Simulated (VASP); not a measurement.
# ZrO2: structure and properties in VASP

What structure does ZrO2 take at this level, and what are its properties? The steps: relaxing cell and atoms (r2SCAN), second relaxation, density, ELF and potential (r2SCAN), bands along the symmetry lines (r2SCAN), total and projected DOS (r2SCAN) and electric field gradients (r2SCAN). The start is a cell from a database of measured crystal structures.

Main program and level: VASP 6.6.1; r2SCAN; plane waves and PAW (Zr_sv, O).

## 1. Starting point

Before any relaxation, the start is as follows. The structure is tetragonal, space group P4_2/nmc (No. 137). The conventional cell has a = 3.596 Å, b = 3.596 Å, c = 5.177 Å, α = 90.00°, β = 90.00°, γ = 90.00°. Zr has 8 O at 2.08 to 2.37 Å nearest. O has 4 Zr at 2.08 to 2.37 Å nearest. Farther neighbours and most contacts between anions are not listed.

Structure file:

```cif
data_structure
_symmetry_space_group_name_H-M 'P4_2/nmc:1'
_symmetry_Int_Tables_number 137
_cell_length_a 3.5961
_cell_length_b 3.5961
_cell_length_c 5.1770
_cell_angle_alpha 90.000
_cell_angle_beta 90.000
_cell_angle_gamma 90.000
_cell_volume 66.95
loop_
_atom_site_label
_atom_site_type_symbol
_atom_site_symmetry_multiplicity
_atom_site_Wyckoff_symbol
_atom_site_fract_x
_atom_site_fract_y
_atom_site_fract_z
_atom_site_occupancy
Zr1 Zr 2 a 0.00000 0.00000 0.00000 1
O1 O 4 d 0.00000 0.50000 0.20300 1
```

## 2. Relaxing cell and atoms (r2SCAN)

Properties are meant for the cell that this level of theory prefers, so cell and atoms are relaxed first (ISIF = 3) until forces and stress are small; EDIFFG sets the threshold. r2SCAN adds the kinetic-energy density, costs more than a GGA and is run with LASPH.

Contents of INCAR:

```
SYSTEM = ZrO2
PREC = Accurate
ENCUT = 520
EDIFF = 1E-06
NELM = 100
ISMEAR = 0
SIGMA = 0.05
LREAL = .FALSE.
ALGO = Normal
METAGGA = R2SCAN
LASPH = .TRUE.
NBANDS = 30
LORBIT = 11
LWAVE = .FALSE.
LCHARG = .FALSE.
KPAR = 4
IBRION = 2
NSW = 60
ISIF = 3
EDIFFG = -0.01
```

Contents of POSCAR:

```
ZrO2
1.0
    3.5961000000      0.0000000000      0.0000000000
    0.0000000000      3.5961000000      0.0000000000
    0.0000000000      0.0000000000      5.1770000000
Zr O
2 4
Direct
    0.0000000000      0.0000000000      0.0000000000
    0.5000000000      0.5000000000      0.5000000000
    0.0000000000      0.5000000000      0.2030000000
    0.0000000000      0.5000000000      0.7030000000
    0.5000000000      0.0000000000      0.2970000000
    0.5000000000      0.0000000000      0.7970000000
```

Contents of KPOINTS:

```
Automatic mesh
0
Gamma
5 5 4
0 0 0
```

Potentials, in the order of the species: Zr_sv and O (PBE family, release 64).

Command:

```sh
$ mpirun -np 4 vasp_std
```

Log:

```text
[banner, memory and clock lines left out]
running    4 mpi-ranks, on    1 nodes
 distrk:  each k-point on    1 cores,    4 groups
 distr:  one band on    1 cores,    1 groups

 POSCAR found type information on POSCAR ZrO
 POSCAR found :  2 types and       6 ions
|                                                                             |
|               ----> ADVICE to this user running VASP <----                  |
|                                                                             |
|     You enforced a specific xc type in the INCAR file but a different       |
|     [... a line on the potential file left out ...]
|     I HOPE YOU KNOW WHAT YOU ARE DOING!                                     |
|                                                                             |

 LDA part: xc-table for (None), standard interpolation
 POSCAR, INCAR and KPOINTS ok, starting setup
 FFT: planning ... GRIDC
 FFT: planning ... GRID_SOFT
 FFT: planning ... GRID
 WAVECAR not read
 entering main loop
       N       E                     dE             d eps       ncg     rms          rms(c)
DAV:   1     0.404780296144E+03    0.40478E+03   -0.28026E+04  1080   0.167E+03
DAV:   2    -0.920826467102E+02   -0.49686E+03   -0.47905E+03  1422   0.452E+02
DAV:   3    -0.121484220602E+03   -0.29402E+02   -0.29273E+02  1594   0.104E+02
DAV:   4    -0.123511867937E+03   -0.20276E+01   -0.20245E+01  1692   0.209E+01
DAV:   5    -0.123548589470E+03   -0.36722E-01   -0.36719E-01  1386   0.253E+00    0.377E+01
DAV:   6    -0.913605078272E+02    0.32188E+02   -0.38142E+01  1320   0.467E+01    0.127E+01
DAV:   7    -0.918201732510E+02   -0.45967E+00   -0.39808E+00  1420   0.120E+01    0.567E+00
DAV:   8    -0.920389556403E+02   -0.21878E+00   -0.21684E+00  1230   0.870E+00    0.286E+00
DAV:   9    -0.918717930205E+02    0.16716E+00   -0.70775E-01  1542   0.477E+00    0.410E-01
DAV:  10    -0.918741266621E+02   -0.23336E-02   -0.50355E-02  1496   0.110E+00    0.280E-01
DAV:  11    -0.918748573524E+02   -0.73069E-03   -0.25884E-03  1400   0.427E-01    0.186E-01
DAV:  12    -0.918743787216E+02    0.47863E-03   -0.20943E-03  1250   0.243E-01    0.331E-02
DAV:  13    -0.918743685705E+02    0.10151E-04   -0.13115E-04  1402   0.648E-02    0.637E-03
DAV:  14    -0.918743699839E+02   -0.14133E-05   -0.51660E-06  1376   0.149E-02    0.679E-03
DAV:  15    -0.918743696061E+02    0.37775E-06   -0.25007E-06  1050   0.108E-02
   1 F= -.91874370E+02 E0= -.91874370E+02  d E =-.918744E+02
 curvature:   0.00 expect dE= 0.000E+00 dE for cont linesearch  0.000E+00
 trial: gam= 0.00000 g(F)=  0.332E-03 g(S)=  0.161E-01 ort = 0.000E+00 (trialstep = 0.100E+01)
 search vector abs. value=  0.165E-01
 bond charge predicted
       N       E                     dE             d eps       ncg     rms          rms(c)
DAV:   1    -0.919599003547E+02   -0.85530E-01   -0.36058E+00  1134   0.157E+01    0.338E+00
DAV:   2    -0.918918248447E+02    0.68076E-01   -0.32757E-01  1348   0.370E+00    0.138E+00
DAV:   3    -0.918716964324E+02    0.20128E-01   -0.44610E-02  1484   0.163E+00    0.281E-01
DAV:   4    -0.918713431322E+02    0.35330E-03   -0.10446E-02  1672   0.537E-01    0.242E-01
DAV:   5    -0.918718451043E+02   -0.50197E-03   -0.67209E-04  1488   0.124E-01    0.105E-01
DAV:   6    -0.918721074737E+02   -0.26237E-03   -0.97811E-04  1778   0.138E-01    0.186E-02
DAV:   7    -0.918721030790E+02    0.43947E-05   -0.29463E-05  1336   0.329E-02    0.991E-03
DAV:   8    -0.918721022266E+02    0.85244E-06   -0.72181E-06  1356   0.174E-02
   2 F= -.91872102E+02 E0= -.91872102E+02  d E =0.226738E-02
[... from here on, the cycles between the ionic steps are left out ...]
   3 F= -.91877936E+02 E0= -.91877936E+02  d E =-.356607E-02
   4 F= -.91879355E+02 E0= -.91879355E+02  d E =-.141982E-02
   5 F= -.91880367E+02 E0= -.91880367E+02  d E =-.243162E-02
   6 F= -.91880572E+02 E0= -.91880572E+02  d E =-.263650E-02
   7 F= -.91881455E+02 E0= -.91881455E+02  d E =-.883254E-03
   8 F= -.91882614E+02 E0= -.91882614E+02  d E =-.204213E-02
   9 F= -.91882607E+02 E0= -.91882607E+02  d E =-.203477E-02
  10 F= -.91883009E+02 E0= -.91883009E+02  d E =-.243655E-02
 curvature:  -2.04 expect dE=-0.815E-04 dE for cont linesearch -0.221E-07
 ZBRENT: interpolating
 opt :   1.6807  next Energy=   -91.883009 (dE=-0.244E-02)
 bond charge predicted
       N       E                     dE             d eps       ncg     rms          rms(c)
DAV:   1    -0.918830097130E+02   -0.12734E-05   -0.24067E-03  1080   0.302E-01    0.109E-02
DAV:   2    -0.918830093933E+02    0.31974E-06   -0.42476E-05  1328   0.396E-02    0.506E-03
DAV:   3    -0.918830089451E+02    0.44816E-06   -0.13539E-06   776   0.880E-03
  11 F= -.91883009E+02 E0= -.91883009E+02  d E =-.243677E-02
 curvature:  -2.21 expect dE=-0.633E-04 dE for cont linesearch -0.223E-05
 trial: gam=-0.05507 g(F)=  0.153E-05 g(S)=  0.271E-04 ort =-0.896E-04 (trialstep = 0.608E+00)
 search vector abs. value=  0.626E-04
 reached required accuracy - stopping structural energy minimisation
```

The job ended after 4.4 min (4 MPI ranks of Intel Xeon Platinum 8259CL at 2.50GHz (Skylake/Cascade Lake), shared host; peak memory 0.74 GiB; 16 min of CPU time).

The logs omit lines about the potential files and the build; timing stands in the text.

OUTCAR, selected parts (step 2):

```text
ion  position               nearest neighbor table
   1  0.000  0.000  0.000-   3 2.08   6 2.08   3 2.08   6 2.08   5 2.37   4 2.37   5 2.37   4 2.37
                             2 3.63   2 3.63   2 3.63   2 3.63   2 3.63   2 3.63   2 3.63   2 3.63
   2  0.500  0.500  0.500-   4 2.08   5 2.08   5 2.08   4 2.08   3 2.37   6 2.37   3 2.37   6 2.37
                             1 3.63   1 3.63   1 3.63   1 3.63   1 3.63   1 3.63   1 3.63   1 3.63
   3  0.000  0.500  0.203-   1 2.08   1 2.08   2 2.37   2 2.37
   4  0.000  0.500  0.703-   2 2.08   2 2.08   1 2.37   1 2.37
   5  0.500  0.000  0.297-   2 2.08   2 2.08   1 2.37   1 2.37
   6  0.500  0.000  0.797-   1 2.08   1 2.08   2 2.37   2 2.37

  LATTYP: Found a simple tetragonal cell.
 ALAT       =     3.5961000000
 C/A-ratio  =     1.4396151386

 Subroutine GETGRP returns: Found 16 space group operations
 (whereof  8 operations were pure point group operations)

The static configuration has the point symmetry D_2d.
 The point group associated with its full space group is D_4h.

 Found     18 irreducible k-points:

   k-points           NKPTS =     18   k-points in BZ     NKDIM =     18   number of bands    NBANDS=     30

   dimension x,y,z NGX =    28 NGY =   28 NGZ =   40
   dimension x,y,z NGXF=    56 NGYF=   56 NGZF=   80

   ENCUT  =  520.0 eV  38.22 Ry    6.18 a.u.   6.69  6.69  9.63*2*pi/ulx,y,z

   NELECT =      48.0000    total number of electrons

 k-points in reciprocal lattice and weights: Automatic mesh
   0.00000000  0.00000000  0.00000000       0.010
   0.20000000  0.00000000  0.00000000       0.040
   0.40000000  0.00000000  0.00000000       0.040
   0.20000000  0.20000000  0.00000000       0.040
   0.40000000  0.20000000  0.00000000       0.080
   0.40000000  0.40000000  0.00000000       0.040
   0.00000000  0.00000000  0.25000000       0.020
   0.20000000  0.00000000  0.25000000       0.080
   0.40000000  0.00000000  0.25000000       0.080
[...]
0.40000000  0.20000000  0.50000000       0.080
   0.40000000  0.40000000  0.50000000       0.040

 average (electrostatic) potential at core
       1 -81.5006       2 -81.5006       3 -70.6930       4 -70.6930       5 -70.6930
       6 -70.6930

 E-fermi :   6.1690

 k-point     1 :       0.0000    0.0000    0.0000
  band No.  band energies     occupation
    ...
     20       4.6286      2.00000
     21       5.2453      2.00000
     22       5.7926      2.00000
     23       5.8422      2.00000
     24       5.8422      2.00000
     25      10.5244      0.00000
     26      11.0205      0.00000
     27      11.7160      0.00000
     28      11.7752      0.00000
     29      13.1259      0.00000
    ...

 k-point     2 :       0.2000    0.0000    0.0000
  band No.  band energies     occupation
    ...
     20       4.4266      2.00000
     21       5.2055      2.00000
     22       5.2304      2.00000
     23       5.7045      2.00000
     24       5.8759      2.00000
     25      11.0830      0.00000
     26      11.1732      0.00000
     27      11.5077      0.00000
     28      11.7614      0.00000
     29      13.3704      0.00000
    ...

 k-point     3 :       0.4000    0.0000    0.0000
  band No.  band energies     occupation
    ...
     20       3.9353      2.00000
     21       4.2259      2.00000
     22       4.9211      2.00000
     23       5.7337      2.00000
     24       5.8955      2.00000
     25      10.9580      0.00000
     26      11.0121      0.00000
     27      11.7419      0.00000
     28      11.8571      0.00000
     29      12.9605      0.00000
    ...

  Total        0.0180771      0.0180771     -0.0521685      0.0000000      0.0000000      0.0000000
  in kB        0.4267019      0.4267019     -1.2314186      0.0000000      0.0000000      0.0000000
  external PRESSURE =      -0.1260049 kB  Pullay stress =       0.0000000 kB

  energy-cutoff  :      520.00
  volume of cell :       67.88
      direct lattice vectors                 reciprocal lattice vectors
     3.602958889  0.000000000 -0.000000000     0.277549656  0.000000000 -0.000000000
     0.000000000  3.602958889  0.000000000     0.000000000  0.277549656  0.000000000
     0.000000000  0.000000000  5.228715499     0.000000000  0.000000000  0.191251561

 POSITION                                       TOTAL-FORCE (eV/Angst)
 -----------------------------------------------------------------------------------
      0.00000      3.60296      0.00000         0.000000      0.000000      0.000000
      1.80148      1.80148      2.61436        -0.000000     -0.000000      0.000000
      0.00000      1.80148      1.03247         0.000000     -0.000000      0.002818
      0.00000      1.80148      3.64683         0.000000     -0.000000      0.002818
      1.80148      0.00000      1.58189        -0.000000      0.000000     -0.002818
      1.80148      0.00000      4.19625        -0.000000     -0.000000     -0.002818
 -----------------------------------------------------------------------------------
    total drift:                                0.000000      0.000000      0.000000

  FREE ENERGIE OF THE ION-ELECTRON SYSTEM (eV)
  ---------------------------------------------------
  free  energy   TOTEN  =       -91.8830089451 eV

  energy  without entropy=      -91.8830089451  energy(sigma->0) =      -91.88300895

 reached required accuracy - stopping structural energy minimisation

 total charge
# of ion       s       p       d       tot
------------------------------------------
    1        2.170   6.049   1.310   9.529
    2        2.170   6.049   1.310   9.529
    3        1.571   3.562   0.000   5.133
    4        1.571   3.562   0.000   5.133
    5        1.571   3.562   0.000   5.133
    6        1.571   3.562   0.000   5.133
--------------------------------------------------
tot         10.624  26.347   2.621  39.592

[... 3 further parts left out ...]
```

The gap is read on the k-mesh alone, so it is an upper bound where the band edges lie off the mesh. The PAW data sets were made with PBE, which is usual practice but a small mismatch for other functionals. The run keeps the 16 symmetry operations of its start, so it cannot find a distortion of lower symmetry.

Relaxation path:

```
step  energy less that of the first step (eV)  largest force (eV/Å)  pressure (GPa)  volume (Å³)
   1                                   0.0000                0.0415            1.90        66.95
   2                                   0.0023                0.1350           -2.73        68.24
   3                                  -0.0036                0.0827           -0.16        67.51
   4                                  -0.0050                0.0786           -0.09        67.55
   5                                  -0.0060                0.0594            0.23        67.65
   6                                  -0.0062                0.0645            0.14        67.62
   7                                  -0.0071                0.0499            0.11        67.67
   8                                  -0.0082                0.0262            0.04        67.77
   9                                  -0.0082                0.0280           -0.08        67.97
  10                                  -0.0086                0.0001           -0.03        67.87
  11                                  -0.0086                0.0028           -0.01        67.88
```

```
conventional cell, symmetrised  before  after  change
                         a (Å)   3.596  3.603  +0.2 %
                         b (Å)   3.596  3.603  +0.2 %
                         c (Å)   5.177  5.229  +1.0 %
              volume (Å³/atom)   11.16  11.31  +1.4 %
```

The atoms that moved most (Å, as changes of fractional coordinates times the final cell):

```
atom     dx     dy      dz  length
  O5  0.000  0.000   0.029   0.029
  O3  0.000  0.000  -0.029   0.029
  O6  0.000  0.000   0.029   0.029
  O4  0.000  0.000  -0.029   0.029
```

Final coordinates:

```cif
data_structure
_symmetry_space_group_name_H-M 'P 1'
_symmetry_Int_Tables_number 1
_cell_length_a 3.6030
_cell_length_b 3.6030
_cell_length_c 5.2287
_cell_angle_alpha 90.000
_cell_angle_beta 90.000
_cell_angle_gamma 90.000
_cell_volume 67.88
loop_
_atom_site_label
_atom_site_type_symbol
_atom_site_fract_x
_atom_site_fract_y
_atom_site_fract_z
_atom_site_occupancy
Zr1 Zr 0.00000 0.00000 0.00000 1
Zr2 Zr 0.50000 0.50000 0.50000 1
O3 O 0.00000 0.50000 0.19746 1
O4 O 0.00000 0.50000 0.69746 1
O5 O 0.50000 0.00000 0.30254 1
O6 O 0.50000 0.00000 0.80254 1
```

A gap read on the k-mesh alone can miss the band edges.

This step gave:

```
electrons                       : 48
bands                           : 30
irreducible k-points            : 18
symmetry operations             : 16
free energy (TOTEN)             : -91.8830 eV
Fermi energy                    : 6.169 eV
pressure                        : -0.01260 GPa
metallic                        : no
valence top at k                : 0.2, 0.2, 0
conduction bottom at k          : 0, 0, 0
least direct gap at k           : 0, 0, 0
SCF cycles over all ionic steps : 77
gap on the k-mesh               : 4.584 eV
least direct gap on the k-mesh  : 4.682 eV
```

It ends with a largest force of 0.003 eV/Å and a pressure of -0.01 GPa. The volume lies +1.4 % from that of the database's start.

(Continued in part 2 of 4.)

[Lines on the potential files, build, host, timing and source positions are cut from VASP's logs without a mark.]

[Logs are printed without paths, hosts, clocks, repeated set-up lines and the standing remarks that a program may print on its own settings, such as how far it seeks lower states.]

[Hosts, paths, dates, database ids (printed as entryN), source tags and the programs' standing remarks are cut or masked in the printed files.]

[A measured line is paired with the nearest computed mode of its activity, which favours agreement.]

[In band tables of VASP the shares of atoms and orbitals are scaled to a sum of 1 inside the atoms' spheres.]
